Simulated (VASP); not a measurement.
# Mo3Pt (Pm-3m) in VASP: single point with BLYP+D3(BJ)

Aim: the single point of Mo3Pt with BLYP+D3(BJ).

Program: VASP 6.6.1. These are calculated values, not measurements. Logs are shortened: lines on timing, memory, paths and dates and some standing lists are left out, and cuts for length are marked.

**1. The cell of the first run**

It takes space group Pm-3m (No. 221, cubic). The conventional cell has a = 3.929 Å, b = 3.929 Å, c = 3.929 Å, α = 90.00°, β = 90.00°, γ = 90.00°. Mo (site symmetry 4/mmm) has 8 Mo at 2.78 Å and 4 Pt at 2.78 Å within 3.7 Å. Pt (site symmetry m-3m) has 12 Mo at 2.78 Å within 3.7 Å.

**2. Single point, BLYP+D3(BJ)**

The input, INCAR:

```
SYSTEM = Mo3Pt
PREC     = Accurate       ! precision mode
ENCUT    = 570            ! plane-wave cutoff, eV
EDIFF    = 1E-6           ! SCF threshold, eV
ISMEAR   = 0              ! smearing method
SIGMA    = 0.1            ! smearing width, eV
LREAL    = .FALSE.        ! projectors in reciprocal space
LASPH    = .TRUE.         ! aspherical terms in the spheres
NELM     = 120            ! most SCF steps
ALGO     = Normal         ! electronic algorithm
ISIF     = 2              ! what is computed and relaxed
LWAVE    = .FALSE.        ! write WAVECAR
LCHARG   = .FALSE.        ! write CHGCAR
GGA      = B5             ! functional
ALDAX    = 1.0          
AGGAX    = 1.0          
AGGAC    = 1.0          
ALDAC    = 0.0          
IVDW     = 12             ! dispersion correction
VDW_S6   = 1.0          
VDW_S8   = 2.6996       
VDW_A1   = 0.4298       
VDW_A2   = 4.2359       
NBANDS   = 38             ! bands
GGA_COMPAT= .FALSE.
```

The input, KPOINTS:

```
Automatic mesh
0
G
  7 7 7
  0 0 0
```

The input, POSCAR:

```
Mo3Pt
1.0
    3.9288391896      0.0000000000      0.0000000000
    0.0000000000      3.9288391896      0.0000000000
    0.0000000000      0.0000000000      3.9288391896
Mo Pt
3 1
Direct
    0.0000000000      0.5000000000      0.5000000000
    0.5000000000      0.0000000000      0.5000000000
    0.5000000000      0.5000000000      0.0000000000
    0.0000000000      0.0000000000      0.0000000000
```

Potentials or basis: VASP PAW PBE potentials, release 64 (Mo_sv, Pt_sv_GW).

On the command line:

```console
$ cat potpaw_PBE.64/Mo_sv/POTCAR potpaw_PBE.64/Pt_sv_GW/POTCAR > POTCAR
$ mpirun -np 1 vasp_std > vasp.out
```

OUTCAR:

```text
SYSTEM = Mo3Pt
   PREC = Accurate
   ENCUT = 570
   EDIFF = 1E-6
   ISMEAR = 0
   LREAL = .FALSE.
   LASPH = .TRUE.
   NELM = 120
   ISIF = 2
   GGA = B5
   IVDW = 12
 IVDW          = 12

 ion  position               nearest neighbor table
   1  0.000  0.500  0.500-   2 2.78   3 2.78   4 2.78   3 2.78   4 2.78   2 2.78   4 2.78   4 2.78
                             2 2.78   3 2.78   3 2.78   2 2.78
   2  0.500  0.000  0.500-   1 2.78   3 2.78   4 2.78   3 2.78   4 2.78   1 2.78   3 2.78   3 2.78
                             1 2.78   4 2.78   4 2.78   1 2.78
   3  0.500  0.500  0.000-   1 2.78   2 2.78   4 2.78   1 2.78   2 2.78   2 2.78   4 2.78   2 2.78
                             1 2.78   4 2.78   1 2.78   4 2.78
   4  0.000  0.000  0.000-   1 2.78   2 2.78   3 2.78   1 2.78   2 2.78   1 2.78   3 2.78   1 2.78
                             2 2.78   3 2.78   2 2.78   3 2.78

  LATTYP: Found a simple cubic cell.
 ALAT       =     3.9288391896

  Lattice vectors:

 A1 = (   3.9288391896,   0.0000000000,   0.0000000000)
 A2 = (   0.0000000000,   3.9288391896,   0.0000000000)
 A3 = (   0.0000000000,   0.0000000000,   3.9288391896)

Analysis of symmetry for initial positions (statically):
=====================================================================
 Subroutine PRICEL returns:
 Original cell was already a primitive cell.

 Routine SETGRP: Setting up the symmetry group for a
 simple cubic supercell.

 Subroutine GETGRP returns: Found 48 space group operations
 (whereof 48 operations were pure point group operations)
 out of a pool of 48 trial point group operations.

The static configuration has the point symmetry O_h .

Analysis of symmetry for dynamics (positions and initial velocities):
=====================================================================
 Subroutine PRICEL returns:
 Original cell was already a primitive cell.

 Routine SETGRP: Setting up the symmetry group for a
 simple cubic supercell.

 Subroutine GETGRP returns: Found 48 space group operations
 (whereof 48 operations were pure point group operations)
 out of a pool of 48 trial point group operations.

The dynamic configuration has the point symmetry O_h .

 Subroutine INISYM returns: Found 48 space group operations
 (whereof 48 operations are pure point group operations),
 and found     1 'primitive' translations

----------------------------------------------------------------------------------------

                                     Primitive cell

  volume of cell :      60.6447

  direct lattice vectors                    reciprocal lattice vectors
     3.928839190  0.000000000  0.000000000     0.254528107  0.000000000  0.000000000
     0.000000000  3.928839190  0.000000000     0.000000000  0.254528107  0.000000000
     0.000000000  0.000000000  3.928839190     0.000000000  0.000000000  0.254528107

  length of vectors
     3.928839190  3.928839190  3.928839190     0.254528107  0.254528107  0.254528107

  position of ions in fractional coordinates (direct lattice)
     0.000000000  0.500000000  0.500000000
     0.500000000  0.000000000  0.500000000
     0.500000000  0.500000000  0.000000000
     0.000000000  0.000000000  0.000000000

  ion indices of the primitive-cell ions
   primitive index   ion index
                 1           1
                 2           2
                 3           3
                 4           4

----------------------------------------------------------------------------------------

 KPOINTS: Automatic mesh

Automatic generation of k-mesh.
 Grid dimensions read from file:
 generate k-points for:    7    7    7

 Generating k-lattice:

  Cartesian coordinates                     Fractional coordinates (reciprocal lattice)
     0.036361158  0.000000000  0.000000000     0.142857143  0.000000000  0.000000000
     0.000000000  0.036361158  0.000000000     0.000000000  0.142857143  0.000000000
     0.000000000  0.000000000  0.036361158     0.000000000  0.000000000  0.142857143

  Length of vectors
     0.036361158  0.036361158  0.036361158

  Shift w.r.t. Gamma in fractional coordinates (k-lattice)
     0.000000000  0.000000000  0.000000000

 Subroutine IBZKPT returns following result:
 ===========================================

 Found     20 irreducible k-points:

 Following reciprocal coordinates:
            Coordinates               Weight
  0.000000  0.000000  0.000000      1.000000
  0.142857  0.000000  0.000000      6.000000
  0.285714  0.000000  0.000000      6.000000
  0.428571  0.000000  0.000000      6.000000
  0.142857  0.142857  0.000000     12.000000
  0.285714  0.142857  0.000000     24.000000
[... 12 lines left out ...]
  0.428571  0.428571  0.285714     24.000000
  0.428571  0.428571  0.428571      8.000000
   k-points           NKPTS =     20   k-points in BZ     NKDIM =     20   number of bands    NBANDS=     38
   number of dos      NEDOS =    301   number of ions     NIONS =      4
   total plane-waves  NPLWV =  32768
   dimension x,y,z NGX =    32 NGY =   32 NGZ =   32
   dimension x,y,z NGXF=    64 NGYF=   64 NGZF=   64
   ions per type =               3   1
   NGX,Y,Z   is equivalent  to a cutoff of  13.54, 13.54, 13.54 a.u.
   NGXF,Y,Z  is equivalent  to a cutoff of  27.08, 27.08, 27.08 a.u.
 SYSTEM =  Mo3Pt
   PREC   = accura    normal or accurate (medium, high low for compatibility)
   ISTART =      0    job   : 0-new  1-cont  2-samecut
   ICHARG =      2    charge: 1-file 2-atom 10-const
   ISPIN  =      1    spin polarized calculation?
   LNONCOLLINEAR =      F non collinear calculations
   LSORBIT =      F    spin-orbit coupling
   LASPH  =      T    aspherical Exc in radial PAW
   ENCUT  =  570.0 eV  41.89 Ry    6.47 a.u.   7.65  7.65  7.65*2*pi/ulx,y,z
   NELM   =    120;   NELMIN=  2; NELMDL= -5     # of ELM steps
   EDIFF  = 0.1E-05   stopping-criterion for ELM
   LREAL  =      F    real-space projection
   EDIFFG = 0.1E-04   stopping-criterion for IOM
   NSW    =      0    number of steps for IOM
   IBRION =     -1    ionic relax: 0-MD 1-quasi-New 2-CG
   NFREE  =      0    steps in history (QN), initial steepest desc. (CG)
   ISIF   =      2    stress and relaxation
   ISYM   =      2    0-nonsym 1-usesym 2-fastsym
   POTIM  = 0.5000    time-step for ionic-motion
   TEBEG  =    0.0;   TEEND  =   0.0 temperature during run
   PSTRESS=    0.0 pullay stress
   NELECT =      60.0000    total number of electrons
   NUPDOWN=      -1.0000    fix difference up-down
   EMIN   =  10.00;   EMAX   =-10.00  energy-range for DOS
   EFERMI =   0.00;   METHOD = LEGACY
   ISMEAR =     0;   SIGMA  =   0.10  broadening in eV -4-tet -1-fermi 0-gaus
   EFERMI_NEDOS =   21; number of points for ismear=-14 and -15
   IALGO  =     38    algorithm
   IMIX   =      4    mixing-type and parameters
     AMIX     =   0.40;   BMIX     =  1.00
     AMIX_MAG =   1.60;   BMIX_MAG =  1.00
  volume/ion in A,a.u.               =      15.16       102.31
  Fermi-wavevector in a.u.,A,eV,Ry     =   1.631277  3.082666 36.205974  2.661064
  Thomas-Fermi vector in A             =   2.723439
   LORBIT       =      0    0 simple, 1 ext, 2 COOP (PROOUT), +10 PAW based schemes
   GGA     = B5    functional components
   LHFCALC =     F    Hartree Fock is set to
   AEXX    =    0.0000 exact exchange contribution
   IVDW    =    12    specifies the selected vdW correction
   LEPSILON=     F    determine dielectric tensor
   LRPA    =     F    only Hartree local field effects (RPA)
 non-spin polarized calculation
 Gauss-broadening in eV      SIGMA  =   0.10
  energy-cutoff  :      570.00
  volume of cell :       60.64
 maximum number of plane-waves:      1888
 NGX is ok and might be reduce to    32
   NGX = 15   NGY = 15   NGZ = 15

 number of electron      59.9999995 magnetization

 Free energy of the ion-electron system (eV)
  ---------------------------------------------------
  ext. energy  EPLUGINS =         0.00000000
  ---------------------------------------------------
  free energy    TOTEN  =       -33.59434186 eV

  energy without entropy =      -33.56789076  energy(sigma->0) =      -33.58111631

 E-fermi :  12.8254     XC(G=0): -13.0229

 val. band max:       12.8216188397   @ k =   0.4286   0.4286   0.2857
 cond. band min:      12.8270234052   @ k =   0.2857   0.0000   0.0000
 fundamental gap:      0.0054045655
 Fermi energy:        12.8253588639

 k-point     1 :       0.0000    0.0000    0.0000
  band No.  band energies     occupation
      1     -85.5707      2.00000
      2     -47.8349      2.00000
      3     -47.5531      2.00000
      4     -47.5531      2.00000
      5     -40.0182      2.00000
      6     -40.0182      2.00000
[... 30 lines left out ...]
     37      16.8451      0.00000
     38      17.5515      0.00000

 k-point     2 :       0.1429    0.0000    0.0000
  band No.  band energies     occupation
      1     -85.5709      2.00000
      2     -47.8229      2.00000
      3     -47.5657      2.00000
      4     -47.5530      2.00000
      5     -40.0181      2.00000
      6     -40.0181      2.00000
[... 30 lines left out ...]
     37      16.5066      0.00000
     38      17.5528      0.00000

 k-point     3 :       0.2857    0.0000    0.0000
  band No.  band energies     occupation
      1     -85.5709      2.00000
      2     -47.7905      2.00000
      3     -47.5995      2.00000
      4     -47.5526      2.00000
      5     -40.0177      2.00000
      6     -40.0177      2.00000
[... 30 lines left out ...]
     37      15.9777      0.00000
     38      17.5558      0.00000

 k-point     4 :       0.4286    0.0000    0.0000
  band No.  band energies     occupation
      1     -85.5709      2.00000
      2     -47.7519      2.00000
      3     -47.6392      2.00000
      4     -47.5523      2.00000
      5     -40.0175      2.00000
      6     -40.0175      2.00000
[... 30 lines left out ...]
     37      15.7622      0.00000
     38      17.5582      0.00000
[... 539 lines left out ...]
      4     -47.6094      2.00000
      5     -40.0200      2.00000
      6     -40.0194      2.00000
[... 30 lines left out ...]
     37      16.5141      0.00000
     38      16.7134      0.00000

 k-point    19 :       0.4286    0.4286    0.2857
  band No.  band energies     occupation
      1     -85.5706      2.00000
      2     -47.6674      2.00000
      3     -47.6415      2.00000
      4     -47.6295      2.00000
      5     -40.0205      2.00000
      6     -40.0204      2.00000
[... 30 lines left out ...]
     37      16.4137      0.00000
     38      16.9591      0.00000

 k-point    20 :       0.4286    0.4286    0.4286
  band No.  band energies     occupation
      1     -85.5706      2.00000
      2     -47.6550      2.00000
      3     -47.6408      2.00000
      4     -47.6408      2.00000
      5     -40.0215      2.00000
      6     -40.0215      2.00000
[... 30 lines left out ...]
     37      16.5111      0.00000
     38      16.9238      0.00000

------------------------ aborting loop because EDIFF is reached ----------------------------------------

 Edisp (eV)   -7.02414

 E8    (eV) :    -5.3316

  FORCE on cell =-STRESS in cart. coord.  units (eV):
  Direction    XX          YY          ZZ          XY          YZ          ZX
  --------------------------------------------------------------------------------------
  -------------------------------------------------------------------------------------
  Total       0.25353     0.25353     0.25353    -0.00000     0.00000     0.00000
  in kB       6.69803     6.69803     6.69803    -0.00000     0.00000     0.00000
  external pressure =        6.70 kB  Pullay stress =        0.00 kB

 VOLUME and BASIS-vectors are now :
 -----------------------------------------------------------------------------
  energy-cutoff  :      570.00
  volume of cell :       60.64
      direct lattice vectors                 reciprocal lattice vectors
     3.928839190  0.000000000  0.000000000     0.254528107  0.000000000  0.000000000
     0.000000000  3.928839190  0.000000000     0.000000000  0.254528107  0.000000000
     0.000000000  0.000000000  3.928839190     0.000000000  0.000000000  0.254528107

 POSITION                                       TOTAL-FORCE (eV/Angst)
 -----------------------------------------------------------------------------------
      0.00000      1.96442      1.96442         0.000000      0.000000      0.000000
      1.96442      0.00000      1.96442         0.000000      0.000000      0.000000
      1.96442      1.96442      0.00000         0.000000      0.000000      0.000000
      0.00000      0.00000      0.00000         0.000000      0.000000      0.000000
 -----------------------------------------------------------------------------------
    total drift:                                0.000000     -0.000000     -0.000000

  FREE ENERGIE OF THE ION-ELECTRON SYSTEM (eV)
  ---------------------------------------------------
  free  energy   TOTEN  =       -40.6184824267 eV

  energy  without entropy=      -40.5920313317  energy(sigma->0) =      -40.60525688
```

Wall time 63 s (1 thread of Intel Xeon Platinum 8259CL at 2.50GHz (Skylake/Cascade Lake), shared host); peak memory 0.21 GiB.

What came out:

* Free energy: -40.6185 eV
* Pressure: 0.7 GPa
* Band gap on the k mesh: zero (bands 30 and 31 overlap by 3.61 eV)
* Dispersion energy per atom: -1.756 eV

Levels at points of the mesh, in eV from the Fermi level:
```
           k point  band 27  band 28  band 29  band 30  band 31  band 32
(0.00, 0.00, 0.00)     0.27     0.27     2.88     2.88     2.88     3.17
```

Caveat: the dispersion term is far too large for a dense solid, which distorts pressure and volume; the PAW data sets were made with another functional, which shifts forces and pressure a little; spin-orbit coupling is left out, which moves the levels of the heavy elements.
